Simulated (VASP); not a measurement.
# Si30Ge (a cell with a defect) in VASP: single point with LDA

Aim: the single point of Si30Ge (a cell with a defect) with LDA.

Everything below comes from runs of VASP 6.6.1. Logs are shortened: lines on timing, memory, paths and dates and some standing lists are left out, and cuts for length are marked.

## (1) The cell of the first run

The cell holds a defect, 31 atoms: a = 9.474 Å, b = 9.474 Å, c = 9.474 Å, α = 109.47°, β = 109.47°, γ = 109.47°.

## (2) Single point, LDA

INCAR

```
SYSTEM = Si30Ge
PREC = Accurate ; ENCUT = 410
EDIFF = 1E-6 ; ISMEAR = -1
SIGMA = 0.01 ; LREAL = Auto
LASPH = .True. ; NELM = 120
ALGO = Normal ; ISIF = 2
LWAVE = .False. ; LCHARG = .False.
NBANDS = 88 ; NELECT = 132.0
GGA_COMPAT = .False.
```

KPOINTS

```
Automatic mesh
0
Gamma
  1 1 1
  0.25 0.25 0.25
```

POSCAR

```
Si30Ge
1.0
   -5.4697269702      5.4697269702      5.4697269702
    5.4697269702     -5.4697269702      5.4697269702
    5.4697269702      5.4697269702     -5.4697269702
Si Ge
30 1
Direct
    0.0051991580      0.0013359569      0.2546812297
    0.0051376223      0.2541099428      0.0018768803
   -0.0002918064      0.5006482889      0.7484471467
   -0.0004684409      0.7479370727      0.5011703164
    0.2521033346      0.0007635711      0.0012594680
    0.2515958479      0.2478702030      0.7476461383
    0.2515941488      0.7470284893      0.2483763034
    0.5044973883     -0.0000534286      0.7539708111
    0.4987974938      0.2439046485      0.5012001068
    0.4988354537      0.5006343497      0.2445181488
    0.5043543728      0.7533200268      0.0003689225
    0.7519554534      0.0004465302      0.5011204922
    0.7522184322      0.2532926948      0.2538956638
    0.7519288885      0.5005802905      0.0009579549
    0.7554735410      0.7572849511      0.7578779928
    0.0018701421      0.0005514806      0.5011589996
   -0.0096908346      0.2389196550      0.2395178229
    0.0018341479      0.5005757202      0.0010022459
    0.0022907925      0.7505207272      0.7510703498
    0.2513874877     -0.0006729782      0.2507869948
    0.2513629416      0.2502839121     -0.0000732279
    0.2520649717      0.5006122058      0.7622769304
    0.2520268338      0.7622907280      0.5012273312
    0.5019451710      0.0006574678      0.0012074536
    0.5016379393      0.2497119531      0.7515210218
    0.5016725033      0.7509500893      0.2502510628
    0.7526159507      0.0018298434      0.7519990517
    0.7524317095      0.2507375888      0.5012531400
    0.7524053191      0.5006006747      0.2512113989
    0.7525880020      0.7515169702      0.0024579874
    0.5074751904      0.5006148893      0.5012354001
```

Potentials or basis: VASP PAW LDA potentials, release 64 (Si, Ge_d).

The run is started by

```sh
> cat potpaw_LDA.64/Si/POTCAR potpaw_LDA.64/Ge_d/POTCAR > POTCAR
> mpirun -np 1 vasp_std > vasp.out
```

OUTCAR:

```text
SYSTEM = Si30Ge
   PREC = Accurate
   ENCUT = 410
   EDIFF = 1E-6
   ISMEAR = -1
   LREAL = Auto
   LASPH = .True.
   NELM = 120
   ISIF = 2
   NELECT = 132.0

 ion  position               nearest neighbor table
   1  0.005  0.001  0.255-  16 2.35  17 2.35  20 2.35  30 2.38
   2  0.005  0.254  0.002-  18 2.35  17 2.35  21 2.35  27 2.38
   3  1.000  0.501  0.748-  22 2.35  28 2.35  19 2.35  18 2.39
   4  1.000  0.748  0.501-  23 2.35  19 2.35  29 2.35  16 2.39
   5  0.252  0.001  0.001-  24 2.37  19 2.37  21 2.37  20 2.37
   6  0.252  0.248  0.748-  16 2.35  22 2.35  25 2.35  21 2.38
[... 8 lines left out ...]
  15  0.755  0.757  0.758-  27 2.34  30 2.34  19 2.38  31 2.41
  16  0.002  0.001  0.501-   6 2.35   1 2.35  12 2.37   4 2.39
  17  0.990  0.239  0.240-   1 2.35  13 2.35   2 2.35
  18  0.002  0.501  0.001-   2 2.35   7 2.35  14 2.37   3 2.39
  19  0.002  0.751  0.751-   4 2.35   3 2.35   5 2.37  15 2.38
  20  0.251  0.999  0.251-   9 2.34   1 2.35   5 2.37   7 2.38
  21  0.251  0.250  1.000-  10 2.34   2 2.35   5 2.37   6 2.38
  22  0.252  0.501  0.762-  11 2.35   6 2.35   3 2.35
  23  0.252  0.762  0.501-   8 2.35   7 2.35   4 2.35
  24  0.502  0.001  0.001-   8 2.35  11 2.35   5 2.37  13 2.39
  25  0.502  0.250  0.752-   9 2.34   6 2.35  14 2.37   8 2.38
  26  0.502  0.751  0.250-  10 2.34   7 2.35  12 2.37  11 2.38
  27  0.753  0.002  0.752-  15 2.34   8 2.35  12 2.37   2 2.38
  28  0.752  0.251  0.501-   3 2.35  13 2.35  12 2.37   9 2.38
  29  0.752  0.501  0.251-   4 2.35  13 2.35  14 2.37  10 2.38
  30  0.753  0.752  0.002-  15 2.34  11 2.35  14 2.37   1 2.38
  31  0.507  0.501  0.501-  15 2.41   9 2.41  10 2.41

  LATTYP: Found a body centered cubic cell.
 ALAT       =    10.9394539404

  Lattice vectors:

 A1 = (  -5.4697269702,   5.4697269702,   5.4697269702)
 A2 = (   5.4697269702,  -5.4697269702,   5.4697269702)
 A3 = (   5.4697269702,   5.4697269702,  -5.4697269702)

Analysis of symmetry for initial positions (statically):
=====================================================================
 Subroutine PRICEL returns:
 Original cell was already a primitive cell.

 Routine SETGRP: Setting up the symmetry group for a
 body centered cubic supercell.

 Subroutine GETGRP returns: Found  1 space group operations
 (whereof  1 operations were pure point group operations)
 out of a pool of 48 trial point group operations.

The static configuration has the point symmetry C_1 .

Analysis of symmetry for dynamics (positions and initial velocities):
=====================================================================
 Subroutine PRICEL returns:
 Original cell was already a primitive cell.

 Routine SETGRP: Setting up the symmetry group for a
 body centered cubic supercell.

 Subroutine GETGRP returns: Found  1 space group operations
 (whereof  1 operations were pure point group operations)
 out of a pool of 48 trial point group operations.

The dynamic configuration has the point symmetry C_1 .

 Subroutine INISYM returns: Found  1 space group operations
 (whereof  1 operations are pure point group operations),
 and found     1 'primitive' translations

----------------------------------------------------------------------------------------

                                     Primitive cell

  volume of cell :     654.5713

  direct lattice vectors                    reciprocal lattice vectors
    -5.469726970  5.469726970  5.469726970     0.000000000  0.091412241  0.091412241
     5.469726970 -5.469726970  5.469726970     0.091412241  0.000000000  0.091412241
     5.469726970  5.469726970 -5.469726970     0.091412241  0.091412241  0.000000000

  length of vectors
     9.473845016  9.473845016  9.473845016     0.129276431  0.129276431  0.129276431

  position of ions in fractional coordinates (direct lattice)
     0.005199158  0.001335957  0.254681230
     0.005137622  0.254109943  0.001876880
     0.999708194  0.500648289  0.748447147
     0.999531559  0.747937073  0.501170316
     0.252103335  0.000763571  0.001259468
     0.251595848  0.247870203  0.747646138
[... 23 lines left out ...]
     0.752588002  0.751516970  0.002457987
     0.507475190  0.500614889  0.501235400

  ion indices of the primitive-cell ions
   primitive index   ion index
                 1           1
                 2           2
                 3           3
                 4           4
                 5           5
                 6           6
[... 23 lines left out ...]
                30          30
                31          31

----------------------------------------------------------------------------------------

 KPOINTS: Automatic mesh

Automatic generation of k-mesh.
 Grid dimensions read from file:
 generate k-points for:    1    1    1

 Generating k-lattice:

  Cartesian coordinates                     Fractional coordinates (reciprocal lattice)
     0.000000000  0.091412241  0.091412241     1.000000000  0.000000000  0.000000000
     0.091412241  0.000000000  0.091412241     0.000000000  1.000000000  0.000000000
     0.091412241  0.091412241  0.000000000     0.000000000  0.000000000  1.000000000

  Length of vectors
     0.129276431  0.129276431  0.129276431

  Shift w.r.t. Gamma in fractional coordinates (k-lattice)
     0.250000000  0.250000000  0.250000000

 Subroutine IBZKPT returns following result:
 ===========================================

 Found      1 irreducible k-points:

 Following reciprocal coordinates:
            Coordinates               Weight
  0.250000  0.250000  0.250000      2.000000
   k-points           NKPTS =      1   k-points in BZ     NKDIM =      1   number of bands    NBANDS=     88
   number of dos      NEDOS =    301   number of ions     NIONS =     31
   total plane-waves  NPLWV = 262144
   dimension x,y,z NGX =    64 NGY =   64 NGZ =   64
   dimension x,y,z NGXF=   128 NGYF=  128 NGZF=  128
   ions per type =              30   1
   NGX,Y,Z   is equivalent  to a cutoff of  11.23, 11.23, 11.23 a.u.
   NGXF,Y,Z  is equivalent  to a cutoff of  22.46, 22.46, 22.46 a.u.
 SYSTEM =  Si30Ge
   PREC   = accura    normal or accurate (medium, high low for compatibility)
   ISTART =      0    job   : 0-new  1-cont  2-samecut
   ICHARG =      2    charge: 1-file 2-atom 10-const
   ISPIN  =      1    spin polarized calculation?
   LNONCOLLINEAR =      F non collinear calculations
   LSORBIT =      F    spin-orbit coupling
   LASPH  =      T    aspherical Exc in radial PAW
   ENCUT  =  410.0 eV  30.13 Ry    5.49 a.u.  15.64 15.64 15.64*2*pi/ulx,y,z
   NELM   =    120;   NELMIN=  2; NELMDL= -5     # of ELM steps
   EDIFF  = 0.1E-05   stopping-criterion for ELM
   LREAL  =      T    real-space projection
   EDIFFG = 0.1E-04   stopping-criterion for IOM
   NSW    =      0    number of steps for IOM
   IBRION =     -1    ionic relax: 0-MD 1-quasi-New 2-CG
   NFREE  =      0    steps in history (QN), initial steepest desc. (CG)
   ISIF   =      2    stress and relaxation
   ISYM   =      2    0-nonsym 1-usesym 2-fastsym
   POTIM  = 0.5000    time-step for ionic-motion
   TEBEG  =    0.0;   TEEND  =   0.0 temperature during run
   PSTRESS=    0.0 pullay stress
   NELECT =     132.0000    total number of electrons
   NUPDOWN=      -1.0000    fix difference up-down
   EMIN   =  10.00;   EMAX   =-10.00  energy-range for DOS
   EFERMI =   0.00;   METHOD = LEGACY
   ISMEAR =    -1;   SIGMA  =   0.01  broadening in eV -4-tet -1-fermi 0-gaus
   EFERMI_NEDOS =   21; number of points for ismear=-14 and -15
   IALGO  =     38    algorithm
   IMIX   =      4    mixing-type and parameters
     AMIX     =   0.40;   BMIX     =  1.00
     AMIX_MAG =   1.60;   BMIX_MAG =  1.00
  volume/ion in A,a.u.               =      21.12       142.49
  Fermi-wavevector in a.u.,A,eV,Ry     =   0.960020  1.814176 12.539664  0.921639
  Thomas-Fermi vector in A             =   2.089268
   LORBIT       =      0    0 simple, 1 ext, 2 COOP (PROOUT), +10 PAW based schemes
   GGA     = CA    functional components
   LHFCALC =     F    Hartree Fock is set to
   AEXX    =    0.0000 exact exchange contribution
   IVDW    =     0    specifies the selected vdW correction
   LEPSILON=     F    determine dielectric tensor
   LRPA    =     F    only Hartree local field effects (RPA)
 non-spin polarized calculation
  energy-cutoff  :      410.00
  volume of cell :      654.57
 maximum number of plane-waves:     12328
 NGX is ok and might be reduce to    64
   NGX = 31   NGY = 31   NGZ = 31

 number of electron     132.0000010 magnetization

 Free energy of the ion-electron system (eV)
  ---------------------------------------------------
  ext. energy  EPLUGINS =         0.00000000
  ---------------------------------------------------
  free energy    TOTEN  =      -189.08061386 eV

  energy without entropy =     -189.08061386  energy(sigma->0) =     -189.08061386

 E-fermi :   4.8357     XC(G=0):  -9.3734

 val. band max:        4.5144580245   @ k =   0.2500   0.2500   0.2500
 cond. band min:       5.7324958676   @ k =   0.2500   0.2500   0.2500
 fundamental gap:      1.2180378432
 Fermi energy:         4.8356513776

 k-point     1 :       0.2500    0.2500    0.2500
  band No.  band energies     occupation
      1     -19.4290      2.00000
      2     -19.3938      2.00000
      3     -19.3937      2.00000
      4     -19.2925      2.00000
      5     -19.2924      2.00000
      6      -5.8201      2.00000
[... 70 lines left out ...]
     77       6.9635      0.00000
     78       6.9810      0.00000
 [bands above 78 left out]

------------------------ aborting loop because EDIFF is reached ----------------------------------------

  FORCE on cell =-STRESS in cart. coord.  units (eV):
  Direction    XX          YY          ZZ          XY          YZ          ZX
  --------------------------------------------------------------------------------------
  -------------------------------------------------------------------------------------
  Total      -31.2215887    -31.2211514    -31.2235033      0.3898544     -0.3886740      0.4254723
  in kB      -76.4202835    -76.4192131    -76.4249698      0.9542366     -0.9513475      1.0414176
  external PRESSURE =     -76.4214888 kB  Pullay stress =       0.0000000 kB

 VOLUME and BASIS-vectors are now :
 -----------------------------------------------------------------------------
  energy-cutoff  :      410.00
  volume of cell :      654.57
      direct lattice vectors                 reciprocal lattice vectors
    -5.469726970  5.469726970  5.469726970     0.000000000  0.091412241  0.091412241
     5.469726970 -5.469726970  5.469726970     0.091412241  0.000000000  0.091412241
     5.469726970  5.469726970 -5.469726970     0.091412241  0.091412241  0.000000000

 POSITION                                       TOTAL-FORCE (eV/Angst)
 -----------------------------------------------------------------------------------
      1.37191      1.41417     -1.35729        -0.005100     -0.006657     -0.004550
      1.37208     -1.35154      1.40775        -0.004090     -0.002828     -0.006470
      1.36408      6.82352      4.11274         0.002773      0.002427     -0.003782
      1.36511      4.11742      6.81691         0.000423     -0.002269      0.002892
     -1.36787      1.38165      1.37622         0.000840      0.000324     -0.002103
      4.06904      4.10980     -1.35748         0.007157      0.005121     -0.002074
[... 23 lines left out ...]
      0.00759      0.01930      8.21360        -0.003864     -0.008985      0.002356
      2.70410      2.77914      2.77236        -0.101335      0.096174      0.098181
 -----------------------------------------------------------------------------------
    total drift:                                0.004681     -0.031757     -0.018711

  FREE ENERGIE OF THE ION-ELECTRON SYSTEM (eV)
  ---------------------------------------------------
  free  energy   TOTEN  =      -189.0806138612 eV

  energy  without entropy=     -189.0806138612  energy(sigma->0) =     -189.08061386
```

Run time: 71 s. Hardware: 1 thread of Intel Xeon 8481C, shared host; peak memory 0.38 GiB.

Results:

| Property | Result |
| --- | --- |
| Free energy | -189.0806 eV |
| Largest force | 0.171 eV/Å |

Forces in eV/Å, atoms in the order of the input:
```
Si  -0.005 -0.007 -0.005
Si  -0.004 -0.003 -0.006
Si   0.003  0.002 -0.004
Si   0.000 -0.002  0.003
Si   0.001  0.000 -0.002
Si   0.007  0.005 -0.002
Si   0.007 -0.004  0.007
Si   0.004 -0.007  0.003
Si   0.039 -0.039  0.053
Si   0.040  0.051 -0.041
Si   0.004  0.004 -0.006
Si   0.002 -0.003  0.000
Si  -0.003 -0.003 -0.002
Si   0.002  0.000  0.000
Si  -0.051 -0.037 -0.037
Si   0.001 -0.002  0.010
Si  -0.079 -0.067 -0.064
Si   0.002  0.010 -0.002
Si  -0.003  0.001  0.000
Si   0.009 -0.001  0.004
Si   0.010  0.002  0.000
Si   0.070  0.081 -0.071
Si   0.067 -0.067  0.078
Si  -0.009 -0.002 -0.002
Si  -0.002 -0.008  0.003
Si  -0.002  0.002 -0.010
Si  -0.001  0.002 -0.009
Si  -0.003 -0.001  0.002
Si   0.000  0.003  0.000
Si  -0.004 -0.009  0.002
Ge  -0.101  0.096  0.098
```

Caveat: the k points lie up to 0.81 Å⁻¹ apart, too coarse for converged energies, forces and pressures; the cell carries a net charge on a neutralising background, which shifts energy and pressure; the cell is charged against a uniform background, so pressure and absolute levels hang on convention.
